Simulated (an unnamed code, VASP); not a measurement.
**Cross-check of TiFe between VASP and the unnamed code**

Aim: how closely do two programs agree when they are given the same cell, functional and k mesh? The cell comes out of the VASP series on this material, whose earlier steps may have relaxed, scaled or displaced it; both programs get it as it stands.

Calculated with the unnamed code; plane waves, with VASP 6.6.1 beside it; relaxation of cell and atoms at r2SCAN with rVV10.

### 1. The starting structure

It takes space group Pm-3m (No. 221, cubic). Conventional cell: a = 2.933 Å, b = 2.933 Å, c = 2.933 Å, α = 90.00°, β = 90.00°, γ = 90.00°. Nearest to Fe lie 8 Ti at 2.54 Å. Nearest to Ti lie 8 Fe at 2.54 Å. Farther neighbours are not listed.

### 2. VASP: relaxation of cell and atoms, r2SCAN with rVV10

The relaxed volume is the usual yardstick between codes: its relative difference is about their pressure difference at one cell divided by the bulk modulus.

Lines of VASP's logs that name or quote its potential files are left out.

Contents of INCAR:

```
SYSTEM = TiFe
PREC = Accurate
ENCUT = 450
EDIFF = 1E-06
NELM = 100
ISMEAR = 1
SIGMA = 0.1
LREAL = .FALSE.
ALGO = Normal
METAGGA = R2SCAN
LUSE_VDW = .TRUE.
IVDW_NL = 2
BPARAM = 11.95
CPARAM = 0.0093
LASPH = .TRUE.
ISPIN = 2
MAGMOM = 3 1
LMAXMIX = 4
LORBIT = 11
LWAVE = .FALSE.
LCHARG = .FALSE.
KPAR = 2
IBRION = 2
NSW = 50
ISIF = 3
EDIFFG = -0.01
```

Contents of POSCAR:

```
TiFe
1.0
    2.9327614270      0.0000000000      0.0000000000
    0.0000000000      2.9327614270      0.0000000000
    0.0000000000      0.0000000000      2.9327614270
Fe Ti
1 1
Direct
    0.0000000000      0.0000000000      0.0000000000
    0.5000000000      0.5000000000      0.5000000000
```

Contents of KPOINTS:

```
Automatic mesh
0
Gamma
10 10 10
0 0 0
```

PAW data sets: Fe and Ti_sv (PBE family, release 64).

On the command line:

```sh
> mpirun -np 2 vasp_std
```

Numbers of over 12 decimals in the logs are rounded to 6 here.

The program printed:

```text
[banner, memory and clock lines left out]
running    2 mpi-ranks, on    1 nodes
 distrk:  each k-point on    1 cores,    2 groups
 distr:  one band on    1 cores,    1 groups

 POSCAR found type information on POSCAR FeTi
 POSCAR found :  2 types and       2 ions
|                                                                             |
|               ----> ADVICE to this user running VASP <----                  |
|                                                                             |
|     You have switched on vdW-DFT.                                           |
|     This routine was written and supplied by Jiri Klimes. We recommend      |
|     that you carefully read and cite the following publications:            |
|       J. Klimes, D.R. Bowler, A. Michelides                                 |
|          J. Phys.: Cond Matt. 22 022201 (2010)                              |
|       J. Klimes, D.R. Bowler, A. Michelides                                 |
|          Phys. Rev. B. 83, 195131 (2011)                                    |
|     and references therein.                                                 |
|                                                                             |

|                                                                             |
|               ----> ADVICE to this user running VASP <----                  |
|                                                                             |
|     You enforced a specific xc type in the INCAR file but a different       |
|     [... a line on the potential file left out ...]
|     I HOPE YOU KNOW WHAT YOU ARE DOING!                                     |
|                                                                             |

 LDA part: xc-table for (None), standard interpolation
 POSCAR, INCAR and KPOINTS ok, starting setup
 FFT: planning ... GRIDC
 FFT: planning ... GRID_SOFT
 FFT: planning ... GRID
 WAVECAR not read
 entering main loop
       N       E                     dE             d eps       ncg     rms          rms(c)
Total rVV10 correction in eV:      0.4779788    21.9638069
Total rVV10 correction in eV:      0.4779788    21.9638069
DAV:   1     0.142205786940E+03    0.14221E+03   -0.99776E+03  3672   0.153E+03
DAV:   2    -0.181374625298E+02   -0.16034E+03   -0.15555E+03  3832   0.368E+02
DAV:   3    -0.317703113359E+02   -0.13633E+02   -0.13441E+02  5992   0.982E+01
DAV:   4    -0.323024964137E+02   -0.53219E+00   -0.53051E+00  4104   0.162E+01
DAV:   5    -0.323225034981E+02   -0.20007E-01   -0.20005E-01  5136   0.309E+00    0.201E+01
Total rVV10 correction in eV:      0.4320794    21.9638064
Total rVV10 correction in eV:      0.4320794    21.9638064
DAV:   6    -0.314432188059E+02    0.87928E+00   -0.34799E+01  4144   0.898E+01    0.214E+01
Total rVV10 correction in eV:      0.4404810    21.9638053
Total rVV10 correction in eV:      0.4404810    21.9638053
DAV:   7    -0.273424725776E+02    0.41007E+01   -0.23254E+01  4720   0.553E+01    0.801E+00
Total rVV10 correction in eV:      0.4350564    21.9638070
Total rVV10 correction in eV:      0.4350564    21.9638070
DAV:   8    -0.272802710019E+02    0.62202E-01   -0.17812E+00  4824   0.146E+01    0.269E+00
Total rVV10 correction in eV:      0.4322365    21.9638068
Total rVV10 correction in eV:      0.4322365    21.9638068
DAV:   9    -0.272941383060E+02   -0.13867E-01   -0.15509E-01  4640   0.334E+00    0.199E+00
Total rVV10 correction in eV:      0.4295073    21.9638069
Total rVV10 correction in eV:      0.4295073    21.9638069
DAV:  10    -0.273414547950E+02   -0.47316E-01   -0.20811E-01  4736   0.446E+00    0.950E-01
Total rVV10 correction in eV:      0.4297278    21.9638069
Total rVV10 correction in eV:      0.4297278    21.9638069
DAV:  11    -0.273467085662E+02   -0.52538E-02   -0.22880E-02  4904   0.143E+00    0.438E-01
Total rVV10 correction in eV:      0.4301607    21.9638070
Total rVV10 correction in eV:      0.4301607    21.9638070
DAV:  12    -0.273483338421E+02   -0.16253E-02   -0.76271E-03  5232   0.873E-01    0.225E-01
Total rVV10 correction in eV:      0.4302061    21.9638070
Total rVV10 correction in eV:      0.4302061    21.9638070
DAV:  13    -0.273500612666E+02   -0.17274E-02   -0.89175E-03  5376   0.768E-01    0.216E-01
Total rVV10 correction in eV:      0.4301544    21.9638070
Total rVV10 correction in eV:      0.4301544    21.9638070
DAV:  14    -0.273510626508E+02   -0.10014E-02   -0.31897E-03  5328   0.479E-01    0.200E-01
Total rVV10 correction in eV:      0.4299942    21.9638070
Total rVV10 correction in eV:      0.4299942    21.9638070
DAV:  15    -0.273544785842E+02   -0.34159E-02   -0.60883E-02  5120   0.200E+00    0.175E-01
Total rVV10 correction in eV:      0.4298828    21.9638070
Total rVV10 correction in eV:      0.4298828    21.9638070
DAV:  16    -0.273568772519E+02   -0.23987E-02   -0.29626E-02  5344   0.138E+00    0.188E-01
Total rVV10 correction in eV:      0.4299099    21.9638070
Total rVV10 correction in eV:      0.4299099    21.9638070
DAV:  17    -0.273566054962E+02    0.27176E-03   -0.31328E-03  4688   0.464E-01    0.208E-01
Total rVV10 correction in eV:      0.4298214    21.9638070
Total rVV10 correction in eV:      0.4298214    21.9638070
DAV:  18    -0.273581731115E+02   -0.15676E-02   -0.18600E-02  4864   0.108E+00    0.207E-01
Total rVV10 correction in eV:      0.4298083    21.9638070
Total rVV10 correction in eV:      0.4298083    21.9638070
DAV:  19    -0.273583894916E+02   -0.21638E-03   -0.85919E-04  4616   0.287E-01    0.221E-01
Total rVV10 correction in eV:      0.4298146    21.9638070
Total rVV10 correction in eV:      0.4298146    21.9638070
DAV:  20    -0.273584770350E+02   -0.87543E-04   -0.72479E-05  4056   0.766E-02    0.224E-01
Total rVV10 correction in eV:      0.4294753    21.9638070
Total rVV10 correction in eV:      0.4294753    21.9638070
DAV:  21    -0.273552125311E+02    0.32645E-02   -0.31774E-01  4976   0.434E+00    0.395E-01
Total rVV10 correction in eV:      0.4298645    21.9638070
Total rVV10 correction in eV:      0.4298645    21.9638070
DAV:  22    -0.273607160641E+02   -0.55035E-02   -0.18342E-01  4856   0.346E+00    0.136E-01
Total rVV10 correction in eV:      0.4297898    21.9638070
Total rVV10 correction in eV:      0.4297898    21.9638070
DAV:  23    -0.273603739284E+02    0.34214E-03   -0.12687E-02  4808   0.104E+00    0.116E-01
Total rVV10 correction in eV:      0.4298200    21.9638070
Total rVV10 correction in eV:      0.4298200    21.9638070
DAV:  24    -0.273600212368E+02    0.35269E-03   -0.59429E-03  5296   0.656E-01    0.687E-02
Total rVV10 correction in eV:      0.4297845    21.9638070
Total rVV10 correction in eV:      0.4297845    21.9638070
DAV:  25    -0.273602483551E+02   -0.22712E-03   -0.52522E-03  5272   0.615E-01    0.931E-02
Total rVV10 correction in eV:      0.4298012    21.9638070
Total rVV10 correction in eV:      0.4298012    21.9638070
DAV:  26    -0.273601923889E+02    0.55966E-04   -0.83558E-04  4656   0.236E-01    0.492E-02
Total rVV10 correction in eV:      0.4297942    21.9638070
Total rVV10 correction in eV:      0.4297942    21.9638070
DAV:  27    -0.273602860624E+02   -0.93673E-04   -0.96883E-04  5120   0.260E-01    0.591E-02
Total rVV10 correction in eV:      0.4297991    21.9638070
Total rVV10 correction in eV:      0.4297991    21.9638070
DAV:  28    -0.273602990652E+02   -0.13003E-04   -0.40669E-05  4480   0.675E-02    0.371E-02
Total rVV10 correction in eV:      0.4297943    21.9638070
Total rVV10 correction in eV:      0.4297943    21.9638070
DAV:  29    -0.273603227926E+02   -0.23727E-04   -0.22888E-04  5152   0.121E-01    0.368E-02
Total rVV10 correction in eV:      0.4297965    21.9638070
Total rVV10 correction in eV:      0.4297965    21.9638070
DAV:  30    -0.273603274191E+02   -0.46266E-05   -0.11807E-05  3976   0.342E-02    0.250E-02
Total rVV10 correction in eV:      0.4297985    21.9638070
Total rVV10 correction in eV:      0.4297985    21.9638070
DAV:  31    -0.273603318914E+02   -0.44723E-05   -0.38222E-06  2784   0.199E-02    0.194E-02
Total rVV10 correction in eV:      0.4297994    21.9638070
Total rVV10 correction in eV:      0.4297994    21.9638070
DAV:  32    -0.273603440116E+02   -0.12120E-04   -0.97296E-05  4976   0.767E-02    0.136E-02
Total rVV10 correction in eV:      0.4297992    21.9638070
Total rVV10 correction in eV:      0.4297992    21.9638070
DAV:  33    -0.273603446000E+02   -0.58843E-06   -0.16105E-05  5320   0.378E-02    0.101E-02
Total rVV10 correction in eV:      0.4297998    21.9638070
Total rVV10 correction in eV:      0.4297998    21.9638070
DAV:  34    -0.273603459742E+02   -0.13741E-05   -0.11468E-05  4448   0.254E-02    0.659E-03
Total rVV10 correction in eV:      0.4298016    21.9638070
Total rVV10 correction in eV:      0.4298016    21.9638070
DAV:  35    -0.273603461070E+02   -0.13283E-06   -0.34263E-06  2320   0.172E-02
Total rVV10 correction in eV:      0.4298043    21.9638070
Total rVV10 correction in eV:      0.4298043    21.9638070
Total rVV10 correction in eV:      0.4298004    21.9638070
Total rVV10 correction in eV:      0.4298004    21.9638070
   1 F= -.27360346E+02 E0= -.27359984E+02  d E =-.273603E+02  mag=    -0.0004
 curvature:   0.00 expect dE= 0.000E+00 dE for cont linesearch  0.000E+00
 trial: gam= 0.00000 g(F)=  0.000E+00 g(S)=  0.111E-04 ort = 0.000E+00 (trialstep = 0.100E+01)
 search vector abs. value=  0.111E-04
 reached required accuracy - stopping structural energy minimisation
```

From OUTCAR (step 2):

```text
ion  position               nearest neighbor table
   1  0.000  0.000  0.000-   2 2.54   2 2.54   2 2.54   2 2.54   2 2.54   2 2.54   2 2.54   2 2.54

  LATTYP: Found a simple cubic cell.
 ALAT       =     2.9327614270

 Subroutine GETGRP returns: Found 48 space group operations
 (whereof 48 operations were pure point group operations)

The static configuration has the point symmetry O_h .

 Found     56 irreducible k-points:

   k-points           NKPTS =     56   k-points in BZ     NKDIM =     56   number of bands    NBANDS=     16

   dimension x,y,z NGX =    20 NGY =   20 NGZ =   20
   dimension x,y,z NGXF=    40 NGYF=   40 NGZF=   40

   ENCUT  =  450.0 eV  33.07 Ry    5.75 a.u.   5.07  5.07  5.07*2*pi/ulx,y,z

   NELECT =      20.0000    total number of electrons

 k-points in reciprocal lattice and weights: Automatic mesh
   0.00000000  0.00000000  0.00000000       0.001
   0.10000000  0.00000000  0.00000000       0.006
   0.20000000  0.00000000  0.00000000       0.006
   0.30000000  0.00000000  0.00000000       0.006
   0.40000000  0.00000000  0.00000000       0.006
   0.50000000  0.00000000  0.00000000       0.003
   0.10000000  0.10000000  0.00000000       0.012
   0.20000000  0.10000000  0.00000000       0.024
   0.30000000  0.10000000  0.00000000       0.024
[...]
0.50000000  0.50000000  0.40000000       0.006
   0.50000000  0.50000000  0.50000000       0.001

 average (electrostatic) potential at core
       1 -45.6222       2 -76.7079

 E-fermi :   8.7221

 spin component 1
 k-point     1 :       0.0000    0.0000    0.0000
  band No.  band energies     occupation
    ...
      6       4.7584      1.00000
      7       4.7584      1.00000
      8       7.4310      1.00000
      9       7.4310      1.00000
     10       7.4310      1.00000
     11      10.2186     -0.00000
     12      10.2186     -0.00000
     13      12.0763      0.00000
     14      12.0763      0.00000
     15      12.0763      0.00000
    ...

 k-point     2 :       0.1000    0.0000    0.0000
  band No.  band energies     occupation
    ...
      6       4.8667      1.00000
      7       4.8679      1.00000
      8       7.4123      1.00000
      9       7.4123      1.00000
     10       7.4750      1.00000
     11      10.0829     -0.00000
     12      10.2664     -0.00000
     13      11.7685      0.00000
     14      11.7685      0.00000
     15      12.0206      0.00000
    ...

 k-point     3 :       0.2000    0.0000    0.0000
  band No.  band energies     occupation
    ...
      6       5.1381      1.00000
      7       5.1825      1.00000
      8       7.3699      1.00000
      9       7.3699      1.00000
     10       7.5955      1.00000
     11       9.6929     -0.00000
     12      10.3635     -0.00000
     13      11.0828      0.00000
     14      11.0828      0.00000
     15      11.8692      0.00000
    ...

 k-point     4 :       0.3000    0.0000    0.0000
  band No.  band energies     occupation
    ...
      6       5.3927      1.00000
      7       5.6728      1.00000
      8       7.3326      1.00000
      9       7.3326      1.00000
     10       7.7574      1.00000
     11       9.1060     -0.00000
     12      10.3414     -0.00000
     13      10.3750     -0.00000
     14      10.3750     -0.00000
     15      11.6692      0.00000
    ...

 k-point     5 :       0.4000    0.0000    0.0000
  band No.  band energies     occupation
    ...
      7       6.2514      1.00000
      8       7.3185      1.00000
      9       7.3186      1.00000
     10       7.9015      1.00000
     11       8.4456      1.00033
     12       9.8645     -0.00000
     13       9.8645     -0.00000
     14      10.0282     -0.00000
     15      11.4943      0.00000
     16      13.5532      0.00000

 k-point     6 :       0.5000    0.0000    0.0000
  band No.  band energies     occupation
    ...
      7       6.6008      1.00000
      8       7.3182      1.00000
      9       7.3182      1.00000
     10       7.9603      1.00000
     11       8.0641      1.00000
     12       9.6779     -0.00000
     13       9.6779     -0.00000
     14       9.7938     -0.00000
     15      11.4236      0.00000
     16      13.3475      0.00000

  Total       -0.0123860     -0.0123860     -0.0123860     -0.0000000      0.0000000     -0.0000000
  in kB       -0.7867039     -0.7867039     -0.7867039     -0.0000000      0.0000000     -0.0000000
  external PRESSURE =      -0.7867039 kB  Pullay stress =       0.0000000 kB

  energy-cutoff  :      450.00
  volume of cell :       25.22
      direct lattice vectors                 reciprocal lattice vectors
     2.932761427  0.000000000  0.000000000     0.340975570  0.000000000  0.000000000
     0.000000000  2.932761427  0.000000000     0.000000000  0.340975570  0.000000000
     0.000000000  0.000000000  2.932761427     0.000000000  0.000000000  0.340975570

 POSITION                                       TOTAL-FORCE (eV/Angst)
 -----------------------------------------------------------------------------------
      0.00000      0.00000      0.00000         0.000000      0.000000      0.000000
      1.46638      1.46638      1.46638         0.000000      0.000000      0.000000
 -----------------------------------------------------------------------------------
    total drift:                               -0.000000      0.000000      0.000000

  FREE ENERGIE OF THE ION-ELECTRON SYSTEM (eV)
  ---------------------------------------------------
  free  energy   TOTEN  =       -27.3603461070 eV

  energy  without entropy=      -27.3592586370  energy(sigma->0) =      -27.35998362

 reached required accuracy - stopping structural energy minimisation

 total charge
# of ion       s       p       d       tot
------------------------------------------
    1        0.533   0.549   6.362   7.444
    2        2.264   6.227   1.853  10.344
--------------------------------------------------
tot          2.797   6.776   8.215  17.788

 magnetization (x)
# of ion       s       p       d       tot
------------------------------------------
    1        0.000  -0.000   0.001   0.001
    2       -0.000  -0.000  -0.001  -0.001
--------------------------------------------------
tot         -0.000  -0.000  -0.000  -0.000

[... 6 further parts left out ...]
```

The moments of the start collapse, so the state is non-magnetic; other starts or orders were not tried.

(Continued in part 2 of 2.)

[Lines on the potential files, build, host, timing and source positions are cut from VASP's logs without a mark.]

[Logs are printed without paths, hosts, clocks, repeated set-up lines and the standing remarks that a program may print on its own settings, such as how far it seeks lower states.]

[Hosts, paths, dates, database ids (printed as entryN), source tags and the programs' standing remarks are cut or masked in the printed files.]
